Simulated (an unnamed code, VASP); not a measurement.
# Mn3Si: VASP beside the unnamed code, part 2 of 2

Aim: how closely do two programs agree when they are given the same cell, functional and k mesh?  The cell comes out of the VASP series on this material, whose earlier steps may have relaxed, scaled or displaced it; both programs get it as it stands.

VASP 6.6.1 and the unnamed code.

So far: Set-up; the unnamed code: relaxation of cell and atoms, LDA.

### 3. VASP: relaxation of cell and atoms, LDA

Level of this step: LDA, spin-polarised from a ferrimagnetic start; plane waves and PAW (Mn_pv, Si) (VASP).

The same cell, functional (in two slightly different forms), mesh and smearing now go to VASP, with its own data sets and cutoff.

Lines of VASP's logs that name or quote its potential files are left out.

File INCAR:

```
SYSTEM = Mn3Si
PREC = Accurate
ENCUT = 450
EDIFF = 1E-06
NELM = 100
ISMEAR = 1
SIGMA = 0.15
LREAL = .FALSE.
ALGO = Normal
GGA = CA
NBANDS = 29
ISPIN = 2
MAGMOM = 4 -4 4 0
LMAXMIX = 4
LORBIT = 11
LWAVE = .FALSE.
LCHARG = .FALSE.
KPAR = 4
IBRION = 2
NSW = 50
ISIF = 3
EDIFFG = -0.004
```

File POSCAR:

```
Mn3Si
1.0
    0.0000000000      2.7339423081      2.7339423081
    2.7339423081      0.0000000000      2.7339423081
    2.7339423081      2.7339423081      0.0000000000
Mn Si
3 1
Direct
    0.7500000000      0.7500000000      0.7500000000
    0.2500000000      0.2500000000      0.2500000000
    0.5000000000      0.5000000000      0.5000000000
    0.0000000000      0.0000000000      0.0000000000
```

File KPOINTS:

```
Automatic mesh
0
Gamma
12 12 12
0 0 0
```

The projector-augmented-wave data sets are Mn_pv and Si (LDA family, release 64).

Launch:

```console
mpirun -np 4 vasp_std
```

Numbers of over 12 decimals in the logs are rounded to 6 here.

Output:

```text
[banner, memory and clock lines left out]
running    4 mpi-ranks, on    1 nodes
 distrk:  each k-point on    1 cores,    4 groups
 distr:  one band on    1 cores,    1 groups

 POSCAR found type information on POSCAR MnSi
 POSCAR found :  2 types and       4 ions
 LDA part: xc-table for (Slater(with rela. corr.)+CA(PZ))
 , standard interpolation
 POSCAR, INCAR and KPOINTS ok, starting setup
 FFT: planning ... GRIDC
 FFT: planning ... GRID_SOFT
 FFT: planning ... GRID
 WAVECAR not read
 entering main loop
       N       E                     dE             d eps       ncg     rms          rms(c)
DAV:   1     0.467964141611E+03    0.46796E+03   -0.22255E+04  8536   0.177E+03
DAV:   2    -0.111286083070E+02   -0.47909E+03   -0.46369E+03  8372   0.519E+02
DAV:   3    -0.384998234690E+02   -0.27371E+02   -0.26427E+02  8925   0.141E+02
DAV:   4    -0.390740801587E+02   -0.57426E+00   -0.57162E+00  9466   0.205E+01
DAV:   5    -0.390871332079E+02   -0.13053E-01   -0.13052E-01  9300   0.326E+00    0.374E+01
DAV:   6    -0.395660852617E+02   -0.47895E+00   -0.50727E+01  9129   0.715E+01    0.238E+01
DAV:   7    -0.452993791133E+02   -0.57333E+01   -0.64949E+01  9710   0.861E+01    0.344E+01
DAV:   8    -0.381791270710E+02    0.71203E+01   -0.31247E+01  9875   0.498E+01    0.115E+01
DAV:   9    -0.379546096966E+02    0.22452E+00   -0.44438E+00  9859   0.218E+01    0.749E+00
DAV:  10    -0.377123162541E+02    0.24229E+00   -0.10606E+00  9071   0.116E+01    0.288E+00
DAV:  11    -0.376871950263E+02    0.25121E-01   -0.17719E-01  9015   0.425E+00    0.150E+00
DAV:  12    -0.376855978222E+02    0.15972E-02   -0.10540E-02  9034   0.110E+00    0.738E-01
DAV:  13    -0.376847779916E+02    0.81983E-03   -0.67417E-03  9068   0.958E-01    0.243E-01
DAV:  14    -0.376847763696E+02    0.16220E-05   -0.83361E-04  9294   0.354E-01    0.131E-01
DAV:  15    -0.376847706934E+02    0.56761E-05   -0.13575E-04  8864   0.142E-01    0.496E-02
DAV:  16    -0.376847706605E+02    0.32926E-07   -0.27318E-05  9904   0.485E-02    0.209E-02
DAV:  17    -0.376847734832E+02   -0.28227E-05   -0.94572E-06  8195   0.277E-02    0.118E-02
DAV:  18    -0.376847751893E+02   -0.17062E-05   -0.43251E-06  5540   0.179E-02    0.748E-03
DAV:  19    -0.376847762490E+02   -0.10597E-05   -0.38264E-06  6641   0.192E-02    0.471E-03
DAV:  20    -0.376847766485E+02   -0.39948E-06   -0.20184E-06  4571   0.132E-02
   1 F= -.37684777E+02 E0= -.37683017E+02  d E =-.376848E+02  mag=     1.4608
 curvature:   0.00 expect dE= 0.000E+00 dE for cont linesearch  0.000E+00
 trial: gam= 0.00000 g(F)=  0.574E-45 g(S)=  0.204E-01 ort = 0.000E+00 (trialstep = 0.100E+01)
 search vector abs. value=  0.204E-01
 bond charge predicted
       N       E                     dE             d eps       ncg     rms          rms(c)
DAV:   1    -0.383648050564E+02   -0.68003E+00   -0.10563E+01  8512   0.389E+01    0.751E+00
DAV:   2    -0.378617737836E+02    0.50303E+00   -0.61376E+00  8810   0.247E+01    0.512E+00
DAV:   3    -0.380963722820E+02   -0.23460E+00   -0.29156E+00  9030   0.162E+01    0.980E+00
DAV:   4    -0.376873882700E+02    0.40898E+00   -0.14935E+00  9515   0.131E+01    0.103E+00
DAV:   5    -0.376806301594E+02    0.67581E-02   -0.38019E-02  8592   0.157E+00    0.565E-01
DAV:   6    -0.376787649151E+02    0.18652E-02   -0.57245E-03  8996   0.622E-01    0.189E-01
DAV:   7    -0.376787148159E+02    0.50099E-04   -0.52194E-04  9169   0.191E-01    0.989E-02
DAV:   8    -0.376788106294E+02   -0.95814E-04   -0.46153E-04  9959   0.255E-01    0.934E-02
DAV:   9    -0.376787969494E+02    0.13680E-04   -0.21881E-04  9973   0.237E-01    0.579E-02
DAV:  10    -0.376788163680E+02   -0.19419E-04   -0.51345E-05  9931   0.924E-02    0.383E-02
DAV:  11    -0.376788426287E+02   -0.26261E-04   -0.96439E-05 10037   0.907E-02    0.253E-02
DAV:  12    -0.376788613506E+02   -0.18722E-04   -0.13464E-04 10490   0.103E-01    0.117E-02
DAV:  13    -0.376788647795E+02   -0.34288E-05   -0.21138E-05  9520   0.347E-02    0.787E-03
DAV:  14    -0.376788658513E+02   -0.10718E-05   -0.26194E-05  9143   0.443E-02    0.390E-03
DAV:  15    -0.376788660033E+02   -0.15199E-06   -0.13026E-06  4600   0.104E-02
   2 F= -.37678866E+02 E0= -.37676867E+02  d E =0.591065E-02  mag=     1.4000
 trial-energy change:    0.005911  1 .order    0.005529   -0.020382    0.031439
 step:   0.3829(harm=  0.3933)  dis= 0.00000  next Energy=   -37.688657 (dE=-0.388E-02)
 bond charge predicted
       N       E                     dE             d eps       ncg     rms          rms(c)
DAV:   1    -0.379434282253E+02   -0.26456E+00   -0.39495E+00  8550   0.233E+01    0.476E+00
DAV:   2    -0.377434880047E+02    0.19994E+00   -0.22131E+00  8785   0.148E+01    0.273E+00
DAV:   3    -0.378060888523E+02   -0.62601E-01   -0.62290E-01  9037   0.945E+00    0.566E+00
DAV:   4    -0.376920646117E+02    0.11402E+00   -0.40684E-01  9341   0.691E+00    0.640E-01
DAV:   5    -0.376893845810E+02    0.26800E-02   -0.10975E-02  8592   0.874E-01    0.368E-01
DAV:   6    -0.376886662774E+02    0.71830E-03   -0.24828E-03  8882   0.398E-01    0.125E-01
DAV:   7    -0.376886241128E+02    0.42165E-04   -0.26137E-04  9219   0.160E-01    0.533E-02
DAV:   8    -0.376886507059E+02   -0.26593E-04   -0.12324E-04  9934   0.159E-01    0.599E-02
DAV:   9    -0.376886351087E+02    0.15597E-04   -0.72391E-05  9950   0.142E-01    0.199E-02
DAV:  10    -0.376886371100E+02   -0.20013E-05   -0.44914E-06  6859   0.244E-02    0.132E-02
DAV:  11    -0.376886394971E+02   -0.23871E-05   -0.68650E-06  7189   0.264E-02    0.111E-02
DAV:  12    -0.376886413828E+02   -0.18857E-05   -0.83098E-06  8218   0.276E-02    0.627E-03
DAV:  13    -0.376886421257E+02   -0.74290E-06   -0.35322E-06  5479   0.167E-02
   3 F= -.37688642E+02 E0= -.37686704E+02  d E =-.386548E-02  mag=     1.4511
 curvature:  -0.20 expect dE=-0.296E-08 dE for cont linesearch -0.296E-08
 trial: gam= 0.00000 g(F)=  0.570E-45 g(S)=  0.151E-07 ort =-0.175E-04 (trialstep = 0.877E+00)
 search vector abs. value=  0.152E-07
 reached required accuracy - stopping structural energy minimisation
```

OUTCAR, selected parts (step 3):

```text
ion  position               nearest neighbor table
   1  0.750  0.750  0.750-   3 2.37   4 2.37   3 2.37   3 2.37   3 2.37   4 2.37   4 2.37   4 2.37
                             2 2.73   2 2.73   2 2.73   2 2.73   2 2.73   2 2.73
   2  0.250  0.250  0.250-   3 2.37   4 2.37   4 2.37   4 2.37   4 2.37   3 2.37   3 2.37   3 2.37
                             1 2.73   1 2.73   1 2.73   1 2.73   1 2.73   1 2.73
   3  0.500  0.500  0.500-   1 2.37   2 2.37   2 2.37   2 2.37   2 2.37   1 2.37   1 2.37   1 2.37
                             4 2.73   4 2.73   4 2.73   4 2.73   4 2.73   4 2.73
   4  0.000  0.000  0.000-   1 2.37   2 2.37   1 2.37   1 2.37   1 2.37   2 2.37   2 2.37   2 2.37
                             3 2.73   3 2.73   3 2.73   3 2.73   3 2.73   3 2.73

  LATTYP: Found a face centered cubic cell.
 ALAT       =     5.4678846162

 Subroutine GETGRP returns: Found 48 space group operations
 (whereof 48 operations were pure point group operations)

The static configuration has the point symmetry O_h .

 Found     72 irreducible k-points:

   k-points           NKPTS =     72   k-points in BZ     NKDIM =     72   number of bands    NBANDS=     29

   dimension x,y,z NGX =    28 NGY =   28 NGZ =   28
   dimension x,y,z NGXF=    56 NGYF=   56 NGZF=   56

   ENCUT  =  450.0 eV  33.07 Ry    5.75 a.u.   6.69  6.69  6.69*2*pi/ulx,y,z

   NELECT =      43.0000    total number of electrons

 k-points in reciprocal lattice and weights: Automatic mesh
   0.00000000  0.00000000  0.00000000       0.001
   0.08333333  0.00000000  0.00000000       0.005
   0.16666667  0.00000000  0.00000000       0.005
   0.25000000  0.00000000  0.00000000       0.005
   0.33333333  0.00000000  0.00000000       0.005
   0.41666667  0.00000000  0.00000000       0.005
   0.50000000  0.00000000  0.00000000       0.002
   0.08333333  0.08333333  0.00000000       0.003
   0.16666667  0.08333333  0.00000000       0.014
[...]
-0.33333333  0.50000000  0.16666667       0.007
  -0.25000000  0.50000000  0.25000000       0.003

 average (electrostatic) potential at core
       1 -63.1488       2 -63.1488       3 -63.6154       4 -78.6740

 E-fermi :  11.8360

 spin component 1
 k-point     1 :       0.0000    0.0000    0.0000
  band No.  band energies     occupation
    ...
     14       7.5796      1.00000
     15       7.5796      1.00000
     16       9.2069      1.00000
     17       9.2069      1.00000
     18       9.2069      1.00000
     19      12.0007     -0.03253
     20      12.0007     -0.03253
     21      12.3088     -0.00004
     22      12.3088     -0.00004
     23      12.3088     -0.00004
    ...

 k-point     2 :       0.0833    0.0000    0.0000
  band No.  band energies     occupation
    ...
     14       7.8449      1.00000
     15       7.8449      1.00000
     16       9.1774      1.00000
     17       9.1963      1.00000
     18       9.1963      1.00000
     19      11.9807     -0.02111
     20      11.9807     -0.02111
     21      12.1533     -0.00540
     22      12.2160     -0.00100
     23      12.2160     -0.00100
    ...

 k-point     3 :       0.1667    0.0000    0.0000
  band No.  band energies     occupation
    ...
     14       8.2380      1.00000
     15       8.2380      1.00000
     16       9.0525      1.00000
     17       9.1764      1.00000
     18       9.1764      1.00000
     19      11.8398      0.47838
     20      11.8635      0.34762
     21      11.8635      0.34762
     22      12.0475     -0.03139
     23      12.0475     -0.03139
    ...

 k-point     4 :       0.2500    0.0000    0.0000
  band No.  band energies     occupation
    ...
     17       9.2015      1.00000
     18       9.2015      1.00000
     19      11.5624      1.01354
     20      11.5624      1.01354
     21      11.5895      1.02107
     22      11.9820     -0.02215
     23      11.9820     -0.02215
     24      12.8941     -0.00000
     25      12.8941     -0.00000
     26      14.7492     -0.00000
    ...

 k-point     5 :       0.3333    0.0000    0.0000
  band No.  band energies     occupation
    ...
     17       9.4164      1.00000
     18       9.4164      1.00000
     19      11.2354      1.00000
     20      11.2354      1.00000
     21      11.4001      1.00016
     22      11.9437      0.03403
     23      11.9437      0.03403
     24      12.6958     -0.00000
     25      12.6958     -0.00000
     26      13.6594     -0.00000
    ...

 k-point     6 :       0.4167    0.0000    0.0000
  band No.  band energies     occupation
    ...
     17       9.7361      1.00000
     18       9.7361      1.00000
     19      10.9888      1.00000
     20      10.9888      1.00000
     21      11.1559      1.00000
     22      11.9028      0.16137
     23      11.9028      0.16137
     24      12.5017     -0.00000
     25      12.5017     -0.00000
     26      12.9705     -0.00000
    ...

  Total       -0.0006456     -0.0006456     -0.0006456      0.0000000      0.0000000      0.0000000
  in kB       -0.0250464     -0.0250464     -0.0250464      0.0000000      0.0000000      0.0000000
  external PRESSURE =      -0.0250464 kB  Pullay stress =       0.0000000 kB

  energy-cutoff  :      450.00
  volume of cell :       41.30
      direct lattice vectors                 reciprocal lattice vectors
     0.000000000  2.743417203  2.743417203    -0.182254452  0.182254452  0.182254452
     2.743417203  0.000000000  2.743417203     0.182254452 -0.182254452  0.182254452
     2.743417203  2.743417203  0.000000000     0.182254452  0.182254452 -0.182254452

 POSITION                                       TOTAL-FORCE (eV/Angst)
 -----------------------------------------------------------------------------------
      4.11513      4.11513      4.11513        -0.000000     -0.000000     -0.000000
      1.37171      1.37171      1.37171         0.000000      0.000000      0.000000
      2.74342      2.74342      2.74342         0.000000     -0.000000      0.000000
      0.00000      0.00000      0.00000         0.000000     -0.000000      0.000000
 -----------------------------------------------------------------------------------
    total drift:                               -0.000000     -0.000000     -0.000000

  FREE ENERGIE OF THE ION-ELECTRON SYSTEM (eV)
  ---------------------------------------------------
  free  energy   TOTEN  =       -37.6886421257 eV

  energy  without entropy=      -37.6828283674  energy(sigma->0) =      -37.68670421

 reached required accuracy - stopping structural energy minimisation

 total charge
# of ion       s       p       d       tot
------------------------------------------
    1        0.378   6.428   5.366  12.171
    2        0.378   6.428   5.366  12.171
    3        0.420   6.434   5.198  12.052
    4        0.736   0.967   0.000   1.703
--------------------------------------------------
tot          1.912  20.256  15.929  38.097

 magnetization (x)
# of ion       s       p       d       tot
------------------------------------------
    1       -0.002  -0.006  -0.067  -0.075
    2       -0.002  -0.006  -0.067  -0.075
    3        0.008   0.012   1.523   1.543
    4        0.014   0.004   0.000   0.018
--------------------------------------------------
tot          0.019   0.003   1.389   1.412

[... 6 further parts left out ...]
```

The magnetic state follows from one typed start and may not be the lowest.

### 4. Comparison

Known differences besides the PAW data sets themselves: the two LDA forms differ slightly; both relaxations stop at a tolerance, which leaves soft axes loose, and VASP keeps its plane-wave basis; the data sets hold 49 valence electrons in the unnamed code (default PAW (the set named soft_2) files) and 43 in VASP; the cutoff is 420 eV in the unnamed code and 450 eV in VASP; the unnamed code makes its cores anew for this functional, VASP keeps those of its LDA data sets; the unnamed code adds a Pulay correction to the stress that steers its cell, VASP none; site moments are counted in spheres of each program's own size. Total energies have different zeros and are not compared.

The two programs side by side:

| quantity | unnamed code | VASP | difference |
| --- | --- | --- | --- |
| volume (Å³) | 41.44 | 41.30 | +0.35 % |
| edge a after relaxation, in the typed setting (Å) | 3.884 | 3.880 | +0.12 % |
| total moment (μB) | 1.33 | 1.45 | -0.12 |
| moment on Mn3 (μB) | 1.65 | 1.54 | +0.10 |
| moment on Mn1 (μB) | -0.20 | -0.07 | -0.12 |
| moment on Mn2 (μB) | -0.20 | -0.07 | -0.12 |

The walks stopped with 0.00 GPa left in the unnamed code and 0.00 GPa in VASP; each walk ends within a tolerance, so the volume difference is uncertain by about these residues over the bulk modulus, most in soft cells.

### 5. Outcome

```yaml
difference_in_volume_relaxation_of_cell_and_atoms_lda: 0.35 %
```

**Reading.** The difference in volume is 0.35 % (relaxation of cell and atoms, LDA), within the 1.2 % picked in this series as the mark of a large difference, as far as the stopping tolerances let one tell. How closely two codes agree says nothing of how well the functional describes the real material.

[Lines on the potential files, build, host, timing and source positions are cut from VASP's logs without a mark.]

[Logs are printed without paths, hosts, clocks, repeated set-up lines and the standing remarks that a program may print on its own settings, such as how far it seeks lower states.]

[Hosts, paths, dates, database ids (printed as entryN), source tags and the programs' standing remarks are cut or masked in the printed files.]
